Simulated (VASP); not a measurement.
# CuPt (R-3m) in VASP: relaxation of cell and atoms with r2SCAN

Aim: the relaxation of cell and atoms of CuPt with r2SCAN.

All numbers are computed with VASP 6.6.1; they aren't measurements. Logs are shortened: lines on timing, memory, paths and dates and some standing lists are left out, and cuts for length are marked.

**1. The cell of the first run**

The structure is trigonal, space group R-3m (No. 166). Conventional cell: a = 2.734 Å, b = 2.734 Å, c = 12.987 Å, α = 90.00°, β = 90.00°, γ = 120.00°. Within 3.5 Å of Cu (site symmetry -3m) lie 6 Pt at 2.68 Å and 6 Cu at 2.73 Å. Within 3.5 Å of Pt (site symmetry -3m) lie 6 Cu at 2.68 Å and 6 Pt at 2.73 Å.

**2. Relaxation of cell and atoms, r2SCAN**

Contents of POSCAR:

```
CuPt
1.0
    1.3671496136      0.7893241975      4.3290408416
   -1.3671496136      0.7893241975      4.3290408416
    0.0000000000     -1.5786483949      4.3290408416
Cu Pt
1 1
Direct
    0.0000000000      0.0000000000      0.0000000000
    0.5000000000      0.5000000000      0.5000000000
```

Contents of INCAR.step1:

```
SYSTEM = CuPt
PREC = Accurate
ENCUT = 600
ISMEAR = -1
SIGMA = 0.02
LREAL = .FALSE.
LASPH = .TRUE.
NELM = 100
GGA = PE
ALGO = Normal
EDIFF = 1E-4
LWAVE = .TRUE.
LCHARG = .FALSE.
```

Contents of INCAR.step2:

```
SYSTEM = CuPt
PREC = Accurate
ENCUT = 600
EDIFF = 1E-7
ISMEAR = -1
SIGMA = 0.02
LREAL = .FALSE.
LASPH = .TRUE.
NELM = 100
ALGO = Normal
ISIF = 3
LWAVE = .FALSE.
LCHARG = .FALSE.
METAGGA = R2SCAN
LMIXTAU = .TRUE.
IBRION = 2
NSW = 80
EDIFFG = -0.005
ISTART = 1
```

Contents of KPOINTS:

```
Automatic mesh
0
G
  10 10 10
  0 0 0
```

Potentials or basis: VASP PAW PBE potentials, release 64 (Cu, Pt).

Launch:

```
> cat potpaw_PBE.64/Cu/POTCAR potpaw_PBE.64/Pt/POTCAR > POTCAR
> cp INCAR.step1 INCAR
> mpirun -np 1 vasp_std > vasp.out
> cp INCAR.step2 INCAR
> mpirun -np 1 vasp_std > vasp.out
```

OUTCAR:

```text
SYSTEM = CuPt
   PREC = Accurate
   ENCUT = 600
   EDIFF = 1E-7
   ISMEAR = -1
   LREAL = .FALSE.
   LASPH = .TRUE.
   NELM = 100
   ISIF = 3
   METAGGA = R2SCAN
   IBRION = 2
   NSW = 80
   EDIFFG = -0.005
   ISTART = 1

 ion  position               nearest neighbor table
   1  0.000  0.000  0.000-   2 2.68   2 2.68   2 2.68   2 2.68   2 2.68   2 2.68
   2  0.500  0.500  0.500-   1 2.68   1 2.68   1 2.68   1 2.68   1 2.68   1 2.68

  LATTYP: Found a trigonal (rhomboedric) cell.
 ALAT       =     4.6078981502
 COS(alpha) =     0.8239417659

  Lattice vectors:

 A1 = (   1.3671496136,   0.7893241975,   4.3290408416)
 A2 = (  -1.3671496136,   0.7893241975,   4.3290408416)
 A3 = (   0.0000000000,  -1.5786483949,   4.3290408416)

Analysis of symmetry for initial positions (statically):
=====================================================================
 Subroutine PRICEL returns:
 Original cell was already a primitive cell.

 Routine SETGRP: Setting up the symmetry group for a
 trigonal (rhombohedral) supercell.

 Subroutine GETGRP returns: Found 12 space group operations
 (whereof 12 operations were pure point group operations)
 out of a pool of 12 trial point group operations.

The static configuration has the point symmetry D_3d.

Analysis of symmetry for dynamics (positions and initial velocities):
=====================================================================
 Subroutine PRICEL returns:
 Original cell was already a primitive cell.

 Routine SETGRP: Setting up the symmetry group for a
 trigonal (rhombohedral) supercell.

 Subroutine GETGRP returns: Found 12 space group operations
 (whereof 12 operations were pure point group operations)
 out of a pool of 12 trial point group operations.

The dynamic configuration has the point symmetry D_3d.

 Subroutine INISYM returns: Found 12 space group operations
 (whereof 12 operations are pure point group operations),
 and found     1 'primitive' translations

----------------------------------------------------------------------------------------

                                     Primitive cell

  volume of cell :      28.0294

  direct lattice vectors                    reciprocal lattice vectors
     1.367149614  0.789324198  4.329040842     0.365724420  0.211151093  0.076999351
    -1.367149614  0.789324198  4.329040842    -0.365724420  0.211151093  0.076999351
     0.000000000 -1.578648395  4.329040842     0.000000000 -0.422302185  0.076999351

  length of vectors
     4.607898150  4.607898150  4.607898150     0.429264529  0.429264529  0.429264529

  position of ions in fractional coordinates (direct lattice)
     0.000000000  0.000000000  0.000000000
     0.500000000  0.500000000  0.500000000

  ion indices of the primitive-cell ions
   primitive index   ion index
                 1           1
                 2           2

----------------------------------------------------------------------------------------

 KPOINTS: Automatic mesh

Automatic generation of k-mesh.
 Grid dimensions read from file:
 generate k-points for:   10   10   10

 Generating k-lattice:

  Cartesian coordinates                     Fractional coordinates (reciprocal lattice)
     0.036572442  0.021115109  0.007699935     0.100000000 -0.000000000 -0.000000000
    -0.036572442  0.021115109  0.007699935    -0.000000000  0.100000000 -0.000000000
     0.000000000 -0.042230219  0.007699935     0.000000000  0.000000000  0.100000000

  Length of vectors
     0.042926453  0.042926453  0.042926453

  Shift w.r.t. Gamma in fractional coordinates (k-lattice)
     0.000000000  0.000000000  0.000000000

 Subroutine IBZKPT returns following result:
 ===========================================

 Found    116 irreducible k-points:

 Following reciprocal coordinates:
            Coordinates               Weight
  0.000000  0.000000  0.000000      1.000000
  0.100000  0.000000  0.000000      6.000000
  0.200000  0.000000  0.000000      6.000000
  0.300000 -0.000000  0.000000      6.000000
  0.400000  0.000000  0.000000      6.000000
  0.500000  0.000000  0.000000      3.000000
[... 16 lines left out ...]
  0.300000  0.300000  0.000000      6.000000
  0.400000  0.300000  0.000000     12.000000
 [... further k-points ...]
   k-points           NKPTS =    116   k-points in BZ     NKDIM =    116   number of bands    NBANDS=     14
   number of dos      NEDOS =    301   number of ions     NIONS =      2
   total plane-waves  NPLWV =  64000
   dimension x,y,z NGX =    40 NGY =   40 NGZ =   40
   dimension x,y,z NGXF=    80 NGYF=   80 NGZF=   80
   ions per type =               1   1
   NGX,Y,Z   is equivalent  to a cutoff of  14.43, 14.43, 14.43 a.u.
   NGXF,Y,Z  is equivalent  to a cutoff of  28.86, 28.86, 28.86 a.u.
 SYSTEM =  CuPt
   PREC   = accura    normal or accurate (medium, high low for compatibility)
   ISTART =      1    job   : 0-new  1-cont  2-samecut
   ICHARG =      0    charge: 1-file 2-atom 10-const
   ISPIN  =      1    spin polarized calculation?
   LNONCOLLINEAR =      F non collinear calculations
   LSORBIT =      F    spin-orbit coupling
   LASPH  =      T    aspherical Exc in radial PAW
   ENCUT  =  600.0 eV  44.10 Ry    6.64 a.u.   9.20  9.20  9.20*2*pi/ulx,y,z
   NELM   =    100;   NELMIN=  2; NELMDL=  0     # of ELM steps
   EDIFF  = 0.1E-06   stopping-criterion for ELM
   LREAL  =      F    real-space projection
   EDIFFG = -.5E-02   stopping-criterion for IOM
   NSW    =     80    number of steps for IOM
   IBRION =      2    ionic relax: 0-MD 1-quasi-New 2-CG
   NFREE  =      1    steps in history (QN), initial steepest desc. (CG)
   ISIF   =      3    stress and relaxation
   ISYM   =      2    0-nonsym 1-usesym 2-fastsym
   POTIM  = 0.5000    time-step for ionic-motion
   TEBEG  =    0.0;   TEEND  =   0.0 temperature during run
   PSTRESS=    0.0 pullay stress
   NELECT =      21.0000    total number of electrons
   NUPDOWN=      -1.0000    fix difference up-down
   EMIN   =  10.00;   EMAX   =-10.00  energy-range for DOS
   EFERMI =   0.00;   METHOD = LEGACY
   ISMEAR =    -1;   SIGMA  =   0.02  broadening in eV -4-tet -1-fermi 0-gaus
   EFERMI_NEDOS =   21; number of points for ismear=-14 and -15
   IALGO  =     38    algorithm
   IMIX   =      4    mixing-type and parameters
     AMIX     =   0.40;   BMIX     =  1.00
     AMIX_MAG =   1.60;   BMIX_MAG =  1.00
  volume/ion in A,a.u.               =      14.01        94.58
  Fermi-wavevector in a.u.,A,eV,Ry     =   1.486882  2.809799 30.080001  2.210818
  Thomas-Fermi vector in A             =   2.600112
   LORBIT       =      0    0 simple, 1 ext, 2 COOP (PROOUT), +10 PAW based schemes
   METAGGA = R2SCAN    functional components
   LHFCALC =     F    Hartree Fock is set to
   AEXX    =    0.0000 exact exchange contribution
   IVDW    =     0    specifies the selected vdW correction
   LEPSILON=     F    determine dielectric tensor
   LRPA    =     F    only Hartree local field effects (RPA)
 conjugate gradient relaxation of ions
 non-spin polarized calculation
  energy-cutoff  :      600.00
  volume of cell :       28.03
 maximum number of plane-waves:       959
 NGX is ok and might be reduce to    40
   NGX = 19   NGY = 19   NGZ = 19

--------------------------------------- Ionic step        1  -------------------------------------------

 number of electron      21.0000003 magnetization

 Free energy of the ion-electron system (eV)
  ---------------------------------------------------
  ext. energy  EPLUGINS =         0.00000000
  ---------------------------------------------------
  free energy    TOTEN  =       -62.67565317 eV

  energy without entropy =      -62.67418981  energy(sigma->0) =      -62.67492149

------------------------ aborting loop because EDIFF is reached ----------------------------------------

  FORCE on cell =-STRESS in cart. coord.  units (eV):
  Direction    XX          YY          ZZ          XY          YZ          ZX
  --------------------------------------------------------------------------------------
  -------------------------------------------------------------------------------------
  Total       -0.8653586     -0.8653586     -0.9618377     -0.0000000     -0.0000000      0.0000000
  in kB      -49.4643471    -49.4643471    -54.9791469     -0.0000000     -0.0000000      0.0000000
  external PRESSURE =     -51.3026137 kB  Pullay stress =       0.0000000 kB

 VOLUME and BASIS-vectors are now :
 -----------------------------------------------------------------------------
  energy-cutoff  :      600.00
  volume of cell :       28.03
      direct lattice vectors                 reciprocal lattice vectors
     1.367149614  0.789324198  4.329040842     0.365724420  0.211151093  0.076999351
    -1.367149614  0.789324198  4.329040842    -0.365724420  0.211151093  0.076999351
     0.000000000 -1.578648395  4.329040842     0.000000000 -0.422302185  0.076999351
[... 181 lines left out ...]
 POSITION                                       TOTAL-FORCE (eV/Angst)
 -----------------------------------------------------------------------------------
     -1.35773      0.78389      4.27826         0.000000     -0.000000     -0.000000
      0.00000      0.00000      6.41739        -0.000000      0.000000      0.000000
 -----------------------------------------------------------------------------------
    total drift:                               -0.000000     -0.000000     -0.000000

  FREE ENERGIE OF THE ION-ELECTRON SYSTEM (eV)
  ---------------------------------------------------
  free  energy   TOTEN  =       -62.6873254135 eV

  energy  without entropy=      -62.6858736444  energy(sigma->0) =      -62.68659953

--------------------------------------- Ionic step        7  -------------------------------------------

 number of electron      20.9999998 magnetization

 Free energy of the ion-electron system (eV)
  ---------------------------------------------------
  ext. energy  EPLUGINS =         0.00000000
  ---------------------------------------------------
  free energy    TOTEN  =       -62.68732713 eV

  energy without entropy =      -62.68587838  energy(sigma->0) =      -62.68660275

 E-fermi :   9.1244     XC(G=0): -14.0615

 val. band max:        9.1138646389   @ k =  -0.3000  -0.3000   0.1000
 cond. band min:       9.1657718858   @ k =   0.4000   0.3000   0.0000
 fundamental gap:      0.0519072469
 Fermi energy:         9.1244155070

 k-point     1 :       0.0000    0.0000    0.0000
  band No.  band energies     occupation
      1      -0.8702      2.00000
      2       2.6524      2.00000
      3       5.2414      2.00000
      4       5.2414      2.00000
      5       6.2442      2.00000
      6       6.2442      2.00000
      7       6.3945      2.00000
      8       7.2534      2.00000
      9       7.2534      2.00000
     10       8.6401      2.00000
     11       8.6401      2.00000
     12       9.0132      1.99234
     13      15.0993      0.00000
     14      25.3378      0.00000

 k-point     2 :       0.1000    0.0000    0.0000
  band No.  band energies     occupation
      1      -0.4894      2.00000
      2       2.9112      2.00000
      3       5.0425      2.00000
      4       5.5070      2.00000
      5       6.0497      2.00000
      6       6.3107      2.00000
      7       6.4577      2.00000
      8       7.1430      2.00000
      9       7.2898      2.00000
     10       7.3378      2.00000
[... 362 lines left out ...]
 k-point    24 :       0.4000    0.3000    0.0000
  band No.  band energies     occupation
      1       2.3717      2.00000
      2       3.4156      2.00000
      3       4.2389      2.00000
      4       5.8080      2.00000
      5       5.9038      2.00000
      6       6.5318      2.00000
      7       6.7570      2.00000
      8       7.5135      2.00000
      9       7.7950      2.00000
     10       8.2336      2.00000
     11       9.1658      0.22453
     12      11.9716      0.00000
     13      18.4210      0.00000
     14      19.2951      0.00000

 [... further k-points ...]
[... 5 lines left out ...]
  --------------------------------------------------------------------------------------
  -------------------------------------------------------------------------------------
  Total        0.0052336      0.0052336      0.0077452      0.0000000      0.0000000      0.0000000
  in kB        0.3069201      0.3069201      0.4542086      0.0000000      0.0000000      0.0000000
  external PRESSURE =       0.3560163 kB  Pullay stress =       0.0000000 kB

 VOLUME and BASIS-vectors are now :
 -----------------------------------------------------------------------------
  energy-cutoff  :      600.00
  volume of cell :       27.32
      direct lattice vectors                 reciprocal lattice vectors
     1.357620808  0.783822739  4.278986852     0.368291350  0.212633110  0.077900060
    -1.357620808  0.783822739  4.278986852    -0.368291350  0.212633110  0.077900060
     0.000000000 -1.567645478  4.278986852     0.000000000 -0.425266220  0.077900060

 POSITION                                       TOTAL-FORCE (eV/Angst)
 -----------------------------------------------------------------------------------
      0.00000     -0.00000      0.00000         0.000000     -0.000000      0.000000
      0.00000      0.00000      6.41848        -0.000000      0.000000      0.000000
 -----------------------------------------------------------------------------------
    total drift:                               -0.000000     -0.000000     -0.000000

  FREE ENERGIE OF THE ION-ELECTRON SYSTEM (eV)
  ---------------------------------------------------
  free  energy   TOTEN  =       -62.6873271304 eV

  energy  without entropy=      -62.6858783782  energy(sigma->0) =      -62.68660275

 reached required accuracy - stopping structural energy minimisation
```

Run time: 26 min. Hardware: 1 thread of Intel Xeon 6975P-C (Granite Rapids), shared host; peak memory 0.33 GiB.

Results:

```yaml
Free_energy: -62.6873 eV
Relaxed_volume: 13.66 Å³/atom
Relaxed_cell: a = 4.557 Å, b = 4.557 Å, c = 4.557 Å, α = 34.66°, β = 34.66°, γ = 34.66°
Space_group_after_relaxing_to_0.1_Å: R-3m (No. 166)
Energy_gained_by_relaxing: 5.8 meV/atom
Ionic_steps: 7
Pressure_after_relaxing: 0.0 GPa
Band_gap_on_the_k_mesh: zero (an odd number of electrons rules out a gap without spin polarisation)
```

Step by step:
```
step  energy change (eV)  largest force (eV/Å)  pressure (GPa)  volume (Å³)
   1              0.0000                0.0000           -5.13        28.03
   2              0.0201                0.0000            9.80        26.25
   3             -0.0115                0.0000           -0.04        27.34
   4             -0.0115                0.0000            0.06        27.32
   5             -0.0117                0.0000            0.05        27.32
   6             -0.0117                0.0000            0.06        27.32
   7             -0.0117                0.0000            0.04        27.32
```

Final structure:
```
Cu Pt
1.0
     1.35762    0.78382    4.27899
    -1.35762    0.78382    4.27899
     0.00000   -1.56765    4.27899
Cu Pt
1 1
Direct
  0.00000 0.00000 0.00000
  0.50000 0.50000 0.50000
```

Caveat: the PAW data sets were made with another functional, which shifts forces and pressure a little; spin-orbit coupling is left out, which moves the levels of the heavy elements.
